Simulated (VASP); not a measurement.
A run of VASP 6.6.1 is set up as follows.

File INCAR:

```
SYSTEM = CsEuCl3
PREC     = Accurate       ! precision mode
ENCUT    = 600            ! plane-wave cutoff, eV
EDIFF    = 1E-6           ! SCF threshold, eV
ISMEAR   = -1             ! smearing method
SIGMA    = 0.05           ! smearing width, eV
LREAL    = .FALSE.        ! projectors in reciprocal space
LASPH    = .TRUE.         ! aspherical terms in the spheres
NELM     = 150            ! most SCF steps
ALGO     = Normal         ! electronic algorithm
ISIF     = 3              ! what is computed and relaxed
LWAVE    = .FALSE.        ! write WAVECAR
LCHARG   = .FALSE.        ! write CHGCAR
MAGMOM   = 0 0 7 0 0 0 0 0 0 0 0 0 0 0 0 ! initial moments
LORBIT   = 11             ! projections on sites
LSORBIT  = .TRUE.         ! spin-orbit coupling
GGA_COMPAT= .FALSE.      
LORBMOM  = .TRUE.       
LMAXMIX  = 6              ! l up to which the mixer works
LDAU     = .TRUE.         ! DFT+U
LDAUTYPE = 2            
LDAUL    = 3 -1 -1        ! shell
LDAUU    = 4 0 0          ! U, eV
LDAUJ    = 0 0 0        
LDAUPRINT= 1            
GGA      = CA             ! functional
IBRION   = 2              ! ionic algorithm
NSW      = 40             ! ionic steps
EDIFFG   = -0.005         ! ionic threshold
```

Contents of KPOINTS:

```
regular mesh
0
G
  4 4 4
  0 0 0
```

Contents of POSCAR:

```
CsEuCl3
1.0
    5.6331400167      0.0000000000      0.0000000000
    0.0000000000      5.6331400167      0.0000000000
    0.0000000000      0.0000000000      5.6331400167
Eu Cs Cl
1 1 3
Direct
    0.5000000000      0.5000000000      0.5000000000
    0.0000000000      0.0000000000      0.0000000000
    0.0000000000      0.5000000000      0.5000000000
    0.5000000000      0.0000000000      0.5000000000
    0.5000000000      0.5000000000      0.0000000000
```

Potentials or basis: VASP PAW PBE potentials, release 64 (Eu_2, Cs_sv, Cl), 4f in core.

The run is started by

```sh
$ cat potpaw_PBE.64/Eu_2/POTCAR potpaw_PBE.64/Cs_sv/POTCAR potpaw_PBE.64/Cl/POTCAR > POTCAR
$ mpirun -np 1 vasp_ncl > vasp.out
```

Question: Estimate the relaxed volume.

Answer: 31.10 Å³/atom.

Question: Predict the space group after relaxing (to 0.05 Å).

Answer: Pm-3m (No. 221).

Question: Estimate the net moment.

Answer: 0.00 μB per cell.

Question: What does it give for the relaxed cell?

Answer: a = 5.378 Å, b = 5.378 Å, c = 5.378 Å, α = 90.00°, β = 90.00°, γ = 90.00°.

Moments on the atoms (μB; x, y, z):
```
Eu  0.00 0.00 0.00
Cs  0.00 0.00 0.00
Cl  0.00 0.00 0.00
Cl  0.00 0.00 0.00
Cl  0.00 0.00 0.00
```

Caveat: U is put on an f shell that these potentials keep in the core, so it has next to no effect; the PAW data sets were made with another functional, which shifts forces and pressure a little. The state reached can hang on the start; a lower one may exist.

Time and hardware: the LDA+U cell relaxation with spin-orbit coupling behind this (5 atoms in its input) took 23 min on one MPI rank of Intel Xeon Platinum 8375C (Ice Lake). The host was shared, so the time is rough.
